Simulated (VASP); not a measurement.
# CsMgF3 (P4/mmm) in VASP: a series of runs

The runs below take CsMgF3 through single point, with PBEsol.

Program: VASP 6.6.1. These are calculated values, not measurements. Logs are shortened: lines on timing, memory, paths and dates and some standing lists are left out, and cuts for length are marked.

**1. The cell of the first run**

Symmetry: P4/mmm, No. 123, tetragonal system. The conventional cell has a = 4.252 Å, b = 4.252 Å, c = 4.040 Å, α = 90.00°, β = 90.00°, γ = 90.00°. Within 4.3 Å of Cs (site symmetry 4/mmm) lie 12 F at 2.93 to 3.01 Å and 8 Mg at 3.62 Å and 6 Cs at 4.04 to 4.25 Å. Mg (site symmetry 4/mmm) has 6 F at 2.02 to 2.13 Å within 2.7 Å. F (site symmetry mmm) has 2 Mg at 2.13 Å within 2.8 Å. F (site symmetry 4/mmm) has 2 Mg at 2.02 Å within 2.7 Å.

**2. Single point, PBEsol (strain -0.0500 x Voigt [0, 0, 1, 0, 0, 0])**

INCAR

```
ALGO = Normal
EDIFF = 1E-6
ENCUT = 520
GGA = PS
ISIF = 2
ISMEAR = 0
LASPH = True
LCHARG = False
LREAL = False
LWAVE = False
NBANDS = 24
NELM = 60
PREC = Accurate
SIGMA = 0.05
```

KPOINTS

```
k-points
0
Gamma
  6 6 6
```

POSCAR

```
CsMgF3
1.0
    4.2523070000      0.0000000000      0.0000000000
    0.0000000000      4.2523070000      0.0000000000
    0.0000000000      0.0000000000      4.0396916500
Cs Mg F
1 1 3
Direct
    0.0000000000      0.0000000000      0.0000000000
    0.5000000000      0.5000000000      0.5000000000
    0.0000000000      0.5000000000      0.5000000000
    0.5000000000      0.0000000000      0.5000000000
    0.5000000000      0.5000000000      0.0000000000
```

Potentials or basis: VASP PAW PBE potentials, release 64 (Cs_sv, Mg, F).

Started as:

```
cat potpaw_PBE.64/Cs_sv/POTCAR potpaw_PBE.64/Mg/POTCAR potpaw_PBE.64/F/POTCAR > POTCAR
mpirun -np 1 vasp_std > vasp.out
```

OUTCAR:

```text
EDIFF = 1E-6
   ENCUT = 520
   GGA = PS
   ISIF = 2
   ISMEAR = 0
   LASPH = True
   LREAL = False
   NELM = 60
   PREC = Accurate

 ion  position               nearest neighbor table
   1  0.000  0.000  0.000-
   2  0.500  0.500  0.500-   5 2.02   5 2.02   3 2.13   4 2.13   4 2.13   3 2.13
   3  0.000  0.500  0.500-   2 2.13   2 2.13
   4  0.500  0.000  0.500-   2 2.13   2 2.13
   5  0.500  0.500  0.000-   2 2.02   2 2.02

  LATTYP: Found a simple tetragonal cell.
 ALAT       =     4.2523070000
 C/A-ratio  =     0.9500000000

  Lattice vectors:

 A1 = (   4.2523070000,   0.0000000000,   0.0000000000)
 A2 = (   0.0000000000,   4.2523070000,   0.0000000000)
 A3 = (   0.0000000000,   0.0000000000,   4.0396916500)

Analysis of symmetry for initial positions (statically):
=====================================================================
 Subroutine PRICEL returns:
 Original cell was already a primitive cell.

 Routine SETGRP: Setting up the symmetry group for a
 simple tetragonal supercell.

 Subroutine GETGRP returns: Found 16 space group operations
 (whereof 16 operations were pure point group operations)
 out of a pool of 16 trial point group operations.

The static configuration has the point symmetry D_4h.

Analysis of symmetry for dynamics (positions and initial velocities):
=====================================================================
 Subroutine PRICEL returns:
 Original cell was already a primitive cell.

 Routine SETGRP: Setting up the symmetry group for a
 simple tetragonal supercell.

 Subroutine GETGRP returns: Found 16 space group operations
 (whereof 16 operations were pure point group operations)
 out of a pool of 16 trial point group operations.

The dynamic configuration has the point symmetry D_4h.

 Subroutine INISYM returns: Found 16 space group operations
 (whereof 16 operations are pure point group operations),
 and found     1 'primitive' translations

----------------------------------------------------------------------------------------

                                     Primitive cell

  volume of cell :      73.0462

  direct lattice vectors                    reciprocal lattice vectors
     4.252307000  0.000000000  0.000000000     0.235166464  0.000000000  0.000000000
     0.000000000  4.252307000  0.000000000     0.000000000  0.235166464  0.000000000
     0.000000000  0.000000000  4.039691650     0.000000000  0.000000000  0.247543646

  length of vectors
[... 85 lines left out ...]
   LASPH  =      T    aspherical Exc in radial PAW
   ENCUT  =  520.0 eV  38.22 Ry    6.18 a.u.   7.91  7.91  7.51*2*pi/ulx,y,z
   NELM   =     60;   NELMIN=  2; NELMDL= -5     # of ELM steps
   EDIFF  = 0.1E-05   stopping-criterion for ELM
   LREAL  =      F    real-space projection
   EDIFFG = 0.1E-04   stopping-criterion for IOM
   NSW    =      0    number of steps for IOM
   IBRION =     -1    ionic relax: 0-MD 1-quasi-New 2-CG
   NFREE  =      0    steps in history (QN), initial steepest desc. (CG)
   ISIF   =      2    stress and relaxation
   ISYM   =      2    0-nonsym 1-usesym 2-fastsym
   POTIM  = 0.5000    time-step for ionic-motion
   TEBEG  =    0.0;   TEEND  =   0.0 temperature during run
   PSTRESS=    0.0 pullay stress
   NELECT =      32.0000    total number of electrons
   NUPDOWN=      -1.0000    fix difference up-down
   EMIN   =  10.00;   EMAX   =-10.00  energy-range for DOS
   EFERMI =   0.00;   METHOD = LEGACY
   ISMEAR =     0;   SIGMA  =   0.05  broadening in eV -4-tet -1-fermi 0-gaus
   EFERMI_NEDOS =   21; number of points for ismear=-14 and -15
   IALGO  =     38    algorithm
   IMIX   =      4    mixing-type and parameters
     AMIX     =   0.40;   BMIX     =  1.00
     AMIX_MAG =   1.60;   BMIX_MAG =  1.00
  volume/ion in A,a.u.               =      14.61        98.59
  Fermi-wavevector in a.u.,A,eV,Ry     =   1.243347  2.349585 21.033406  1.545912
  Thomas-Fermi vector in A             =   2.377662
   LORBIT       =      0    0 simple, 1 ext, 2 COOP (PROOUT), +10 PAW based schemes
   GGA     = PS    functional components
   LHFCALC =     F    Hartree Fock is set to
   AEXX    =    0.0000 exact exchange contribution
   IVDW    =     0    specifies the selected vdW correction
   LEPSILON=     F    determine dielectric tensor
   LRPA    =     F    only Hartree local field effects (RPA)
 non-spin polarized calculation
 Gauss-broadening in eV      SIGMA  =   0.05
  energy-cutoff  :      520.00
  volume of cell :       73.05
 maximum number of plane-waves:      2004
 NGX is ok and might be reduce to    32
   NGX = 15   NGY = 15   NGZ = 15

 number of electron      31.9999963 magnetization

 Free energy of the ion-electron system (eV)
  ---------------------------------------------------
  ext. energy  EPLUGINS =         0.00000000
  ---------------------------------------------------
  free energy    TOTEN  =       -24.58592638 eV

  energy without entropy =      -24.58592638  energy(sigma->0) =      -24.58592638

 E-fermi :  -0.6358     XC(G=0): -10.1597

 val. band max:       -0.8340699345   @ k =   0.0000   0.0000   0.0000
 cond. band min:       5.9469172871   @ k =   0.0000   0.0000   0.0000
 fundamental gap:      6.7809872215
 Fermi energy:        -0.6358035534

 k-point     1 :       0.0000    0.0000    0.0000
  band No.  band energies     occupation
      1     -21.0258      2.00000
      2     -20.3607      2.00000
      3     -20.2170      2.00000
      4     -17.4702      2.00000
      5      -5.2655      2.00000
      6      -5.2655      2.00000
[... 637 lines left out ...]
     23      12.9656      0.00000
     24      13.2841      0.00000

 [... further k-points ...]
[... 5 lines left out ...]
  --------------------------------------------------------------------------------------
  -------------------------------------------------------------------------------------
  Total       -0.5209887     -0.5209887      0.9187278      0.0000000      0.0000000      0.0000000
  in kB      -11.4272430    -11.4272430     20.1511585      0.0000000      0.0000000      0.0000000
  external PRESSURE =      -0.9011092 kB  Pullay stress =       0.0000000 kB

 VOLUME and BASIS-vectors are now :
 -----------------------------------------------------------------------------
  energy-cutoff  :      520.00
  volume of cell :       73.05
      direct lattice vectors                 reciprocal lattice vectors
     4.252307000  0.000000000  0.000000000     0.235166464  0.000000000  0.000000000
     0.000000000  4.252307000  0.000000000     0.000000000  0.235166464  0.000000000
     0.000000000  0.000000000  4.039691650     0.000000000  0.000000000  0.247543646

 POSITION                                       TOTAL-FORCE (eV/Angst)
 -----------------------------------------------------------------------------------
      0.00000      0.00000      0.00000         0.000000      0.000000      0.000000
      2.12615      2.12615      2.01985         0.000000      0.000000      0.000000
      0.00000      2.12615      2.01985         0.000000      0.000000      0.000000
      2.12615      0.00000      2.01985         0.000000      0.000000      0.000000
      2.12615      2.12615      0.00000         0.000000      0.000000      0.000000
 -----------------------------------------------------------------------------------
    total drift:                                0.000000     -0.000000     -0.000000

  FREE ENERGIE OF THE ION-ELECTRON SYSTEM (eV)
  ---------------------------------------------------
  free  energy   TOTEN  =       -24.5859263793 eV

  energy  without entropy=      -24.5859263792  energy(sigma->0) =      -24.58592638
```

Wall time 20 s (1 thread of Intel Xeon 6975P-C (Granite Rapids), shared host); peak memory 0.22 GiB.

Results:

```
Free energy            : -24.5859 eV
Pressure               : -0.1 GPa
Band gap on the k mesh : 6.78 eV
```

Stress tensor (GPa, compression positive):
```
-1.14  0.00  0.00
 0.00 -1.14  0.00
 0.00  0.00  2.02
```

Levels at points of the mesh, in eV from the valence-band top:
```tsv
k point	band 13	band 14	band 15	band 16	band 17	band 18	band 19	band 20
(0.00, 0.00, 0.00)	-0.79	-0.07	-0.07	0.00	6.78	8.26	8.55	10.95
(0.50, 0.00, 0.00)	-0.82	-0.80	-0.45	-0.38	9.37	9.50	9.63	11.43
(0.50, 0.50, 0.00)	-1.14	-0.53	-0.53	-0.37	9.07	10.34	12.21	12.21
(0.00, 0.00, 0.50)	-0.80	-0.80	-0.77	-0.77	9.59	9.73	9.89	11.65
(0.50, 0.00, 0.50)	-1.24	-0.35	-0.16	-0.12	9.12	10.73	11.68	11.72
(0.50, 0.50, 0.50)	-0.34	-0.11	-0.11	-0.02	8.75	8.75	8.79	12.60
```

Caveat: the cell differs from its parent crystal (strain -0.0500 x Voigt [0, 0, 1, 0, 0, 0]); the PAW data sets were made with another functional, which shifts forces and pressure a little; spin-orbit coupling is left out, which moves the levels of the heavy elements.

**3. Single point, PBEsol (strain -0.0250 x Voigt [0, 0, 1, 0, 0, 0])**

INCAR

```
PREC     = Accurate       # precision mode
ENCUT    = 520            # plane-wave cutoff, eV
EDIFF    = 1E-6           # SCF threshold, eV
ISMEAR   = 0              # smearing method
SIGMA    = 0.05           # smearing width, eV
LREAL    = F              # projectors in reciprocal space
LASPH    = T              # aspherical terms in the spheres
NELM     = 60             # most SCF steps
ALGO     = Normal         # electronic algorithm
ISIF     = 2              # what is computed and relaxed
LWAVE    = F              # write WAVECAR
LCHARG   = T              # write CHGCAR
GGA      = PS             # functional
LELF     = T              # ELF
LVHAR    = T            
NBANDS   = 24             # bands
```

KPOINTS

```
regular mesh
0
Gamma
  6 6 6
```

Changes to POSCAR since step 2:

```diff
@@ -4,3 +4,3 @@
     0.0000000000      4.2523070000      0.0000000000
-    0.0000000000      0.0000000000      4.0396916500
+    0.0000000000      0.0000000000      4.1459993250
 Cs Mg F
```

Potentials or basis: VASP PAW PBE potentials, release 64 (Cs_sv, Mg, F).

Started as:

```
cat potpaw_PBE.64/Cs_sv/POTCAR potpaw_PBE.64/Mg/POTCAR potpaw_PBE.64/F/POTCAR > POTCAR
mpirun -np 1 vasp_std > vasp.out
```

It took 18 s on 1 thread of Intel Xeon 6975P-C (Granite Rapids), shared host; peak memory 0.22 GiB.

It converged, with:

```yaml
Free_energy: -24.5939 eV
Pressure: -2.0 GPa
Band_gap_on_the_k_mesh: 6.64 eV
```

Stress tensor (GPa, compression positive):
```
-2.38  0.00  0.00
 0.00 -2.38  0.00
 0.00  0.00 -1.09
```

Levels at points of the mesh, in eV from the valence-band top:
| k point | band 14 | band 15 | band 16 | band 17 | band 18 | band 19 |
| --- | --- | --- | --- | --- | --- | --- |
| (0.00, 0.00, 0.00) | -0.04 | -0.04 | 0.00 | 6.64 | 8.37 | 8.51 |
| (0.50, 0.00, 0.00) | -0.72 | -0.43 | -0.40 | 9.37 | 9.44 | 9.51 |
| (0.50, 0.50, 0.00) | -0.35 | -0.35 | -0.28 | 9.01 | 10.43 | 11.96 |
| (0.00, 0.00, 0.50) | -0.71 | -0.59 | -0.59 | 9.45 | 9.50 | 9.72 |
| (0.50, 0.00, 0.50) | -0.27 | -0.17 | -0.15 | 9.04 | 10.60 | 11.70 |
| (0.50, 0.50, 0.50) | -0.15 | -0.15 | -0.10 | 8.73 | 8.73 | 8.75 |

Caveat: the cell differs from its parent crystal (strain -0.0250 x Voigt [0, 0, 1, 0, 0, 0]); the PAW data sets were made with another functional, which shifts forces and pressure a little; spin-orbit coupling is left out, which moves the levels of the heavy elements. A k mesh can miss the band edges.

**4. Single point, PBEsol (strain +0.0250 x Voigt [0, 0, 1, 0, 0, 0])**

INCAR

```
SYSTEM = CsMgF3
PREC     = Accurate       ! precision mode
ENCUT    = 520            ! plane-wave cutoff, eV
EDIFF    = 1E-7           ! SCF threshold, eV
ISMEAR   = 0              ! smearing method
SIGMA    = 0.05           ! smearing width, eV
LREAL    = .FALSE.        ! projectors in reciprocal space
LASPH    = .TRUE.         ! aspherical terms in the spheres
NELM     = 80             ! most SCF steps
ALGO     = Normal         ! electronic algorithm
ISIF     = 2              ! what is computed and relaxed
LWAVE    = .FALSE.        ! write WAVECAR
LCHARG   = .TRUE.         ! write CHGCAR
GGA      = PS             ! functional
LELF     = .TRUE.         ! ELF
LVHAR    = .TRUE.       
NBANDS   = 24             ! bands
```

KPOINTS

```
Automatic mesh
0
G
  6 6 6
  0 0 0
```

Changes to POSCAR since step 3:

```diff
@@ -4,3 +4,3 @@
     0.0000000000      4.2523070000      0.0000000000
-    0.0000000000      0.0000000000      4.1459993250
+    0.0000000000      0.0000000000      4.3586146750
 Cs Mg F
```

Started as:

```
cat potpaw_PBE.64/Cs_sv/POTCAR potpaw_PBE.64/Mg/POTCAR potpaw_PBE.64/F/POTCAR > POTCAR
mpirun -np 1 vasp_std > vasp.out
```

Wall time 20 s (1 thread of Intel Xeon 6975P-C (Granite Rapids), shared host); peak memory 0.22 GiB.

Results (log left out):

```yaml
Free_energy: -24.5190 eV
Pressure: -4.7 GPa
Band_gap_on_the_k_mesh: 6.33 eV
```

Stress tensor (GPa, compression positive):
```
-4.42  0.00  0.00
 0.00 -4.42  0.00
 0.00  0.00 -5.30
```

Levels at points of the mesh, in eV from the valence-band top:
```
           k point  band 13  band 14  band 15  band 16  band 17  band 18  band 19  band 20
(0.00, 0.00, 0.00)    -0.61    -0.05     0.00     0.00     6.33     8.39     8.52    11.11
(0.50, 0.00, 0.00)    -0.60    -0.58    -0.48    -0.46     9.03     9.19     9.58    11.25
(0.50, 0.50, 0.00)    -1.03    -0.17    -0.09    -0.09     8.81    10.48    11.46    11.46
(0.00, 0.00, 0.50)    -0.61    -0.61    -0.31    -0.31     8.97     9.13     9.38    11.45
(0.50, 0.00, 0.50)    -0.90    -0.27    -0.26    -0.17     8.78    10.33    11.67    11.70
(0.50, 0.50, 0.50)    -0.26    -0.15    -0.08    -0.08     8.62     8.64     8.64    11.89
```

Caveat: the cell differs from its parent crystal (strain +0.0250 x Voigt [0, 0, 1, 0, 0, 0]); the cell stands under tension; the PAW data sets were made with another functional, which shifts forces and pressure a little; spin-orbit coupling is left out, which moves the levels of the heavy elements.

**5. Single point, PBEsol (strain +0.0500 x Voigt [0, 0, 1, 0, 0, 0])**

INCAR

```
SYSTEM = CsMgF3
PREC     = Accurate       ! precision mode
ENCUT    = 520            ! plane-wave cutoff, eV
EDIFF    = 1E-6           ! SCF threshold, eV
ISMEAR   = 0              ! smearing method
SIGMA    = 0.05           ! smearing width, eV
LREAL    = .FALSE.        ! projectors in reciprocal space
LASPH    = .TRUE.         ! aspherical terms in the spheres
NELM     = 100            ! most SCF steps
ALGO     = Normal         ! electronic algorithm
ISIF     = 2              ! what is computed and relaxed
LWAVE    = .FALSE.        ! write WAVECAR
LCHARG   = .FALSE.        ! write CHGCAR
GGA      = PS             ! functional
NBANDS   = 24             ! bands
```

KPOINTS

```
regular mesh
0
G
  6 6 6
  0 0 0
```

Changes to POSCAR since step 4:

```diff
@@ -4,3 +4,3 @@
     0.0000000000      4.2523070000      0.0000000000
-    0.0000000000      0.0000000000      4.3586146750
+    0.0000000000      0.0000000000      4.4649223500
 Cs Mg F
```

Started as:

```
cat potpaw_PBE.64/Cs_sv/POTCAR potpaw_PBE.64/Mg/POTCAR potpaw_PBE.64/F/POTCAR > POTCAR
mpirun -np 1 vasp_std > vasp.out
```

Wall time 21 s (1 thread of Intel Xeon 6975P-C (Granite Rapids), shared host); peak memory 0.23 GiB.

The run converged. Its results:

```
Free energy            : -24.4502 eV
Pressure               : -5.7 GPa
Band gap on the k mesh : 6.13 eV (least direct gap 6.14 eV)
```

Stress tensor (GPa, compression positive):
```
-5.21  0.00  0.00
 0.00 -5.21  0.00
 0.00  0.00 -6.63
```

Levels at points of the mesh, in eV from the valence-band top:
```
           k point  band 13  band 14  band 15  band 16  band 17  band 18  band 19  band 20
(0.00, 0.00, 0.00)    -0.60    -0.12    -0.01    -0.01     6.13     8.29     8.53    10.96
(0.50, 0.00, 0.00)    -0.59    -0.56    -0.56    -0.53     8.79     9.05     9.56    10.94
(0.50, 0.50, 0.00)    -1.05    -0.17    -0.02    -0.02     8.67    10.44    11.17    11.17
(0.00, 0.00, 0.50)    -0.62    -0.62    -0.25    -0.25     8.67     8.93     9.18    11.32
(0.50, 0.00, 0.50)    -0.82    -0.38    -0.35    -0.19     8.59    10.16    11.51    11.59
(0.50, 0.50, 0.50)    -0.37    -0.16    -0.01    -0.01     8.50     8.53     8.53    11.59
```

Caveat: the cell differs from its parent crystal (strain +0.0500 x Voigt [0, 0, 1, 0, 0, 0]); the cell stands under tension; the PAW data sets were made with another functional, which shifts forces and pressure a little; spin-orbit coupling is left out, which moves the levels of the heavy elements.

**6. Summary**

| cell | gap on the mesh (eV) | pressure (GPa) |
| --- | --- | --- |
| a = 4.252, b = 4.252, c = 4.040 Å, 5 atoms | 6.78 | -0.1 |
| a = 4.252, b = 4.252, c = 4.146 Å, 5 atoms | 6.64 | -2.0 |
| a = 4.252, b = 4.252, c = 4.359 Å, 5 atoms | 6.33 | -4.7 |
| a = 4.252, b = 4.252, c = 4.465 Å, 5 atoms | 6.13 | -5.7 |

Alike in all rows: task single point; level PBEsol; potentials or basis VASP PAW PBE potentials, release 64 (Cs_sv, Mg, F); no spin polarisation; k mesh 6 × 6 × 6; cutoff (eV) 520; smearing gaussian 0.05 eV.

Caveats: the PAW data sets were made with another functional, which shifts forces and pressure a little; spin-orbit coupling is left out, which moves the levels of the heavy elements; the cell stands under tension (at least some runs).

Absolute energies hang on the potentials; compare differences alone.
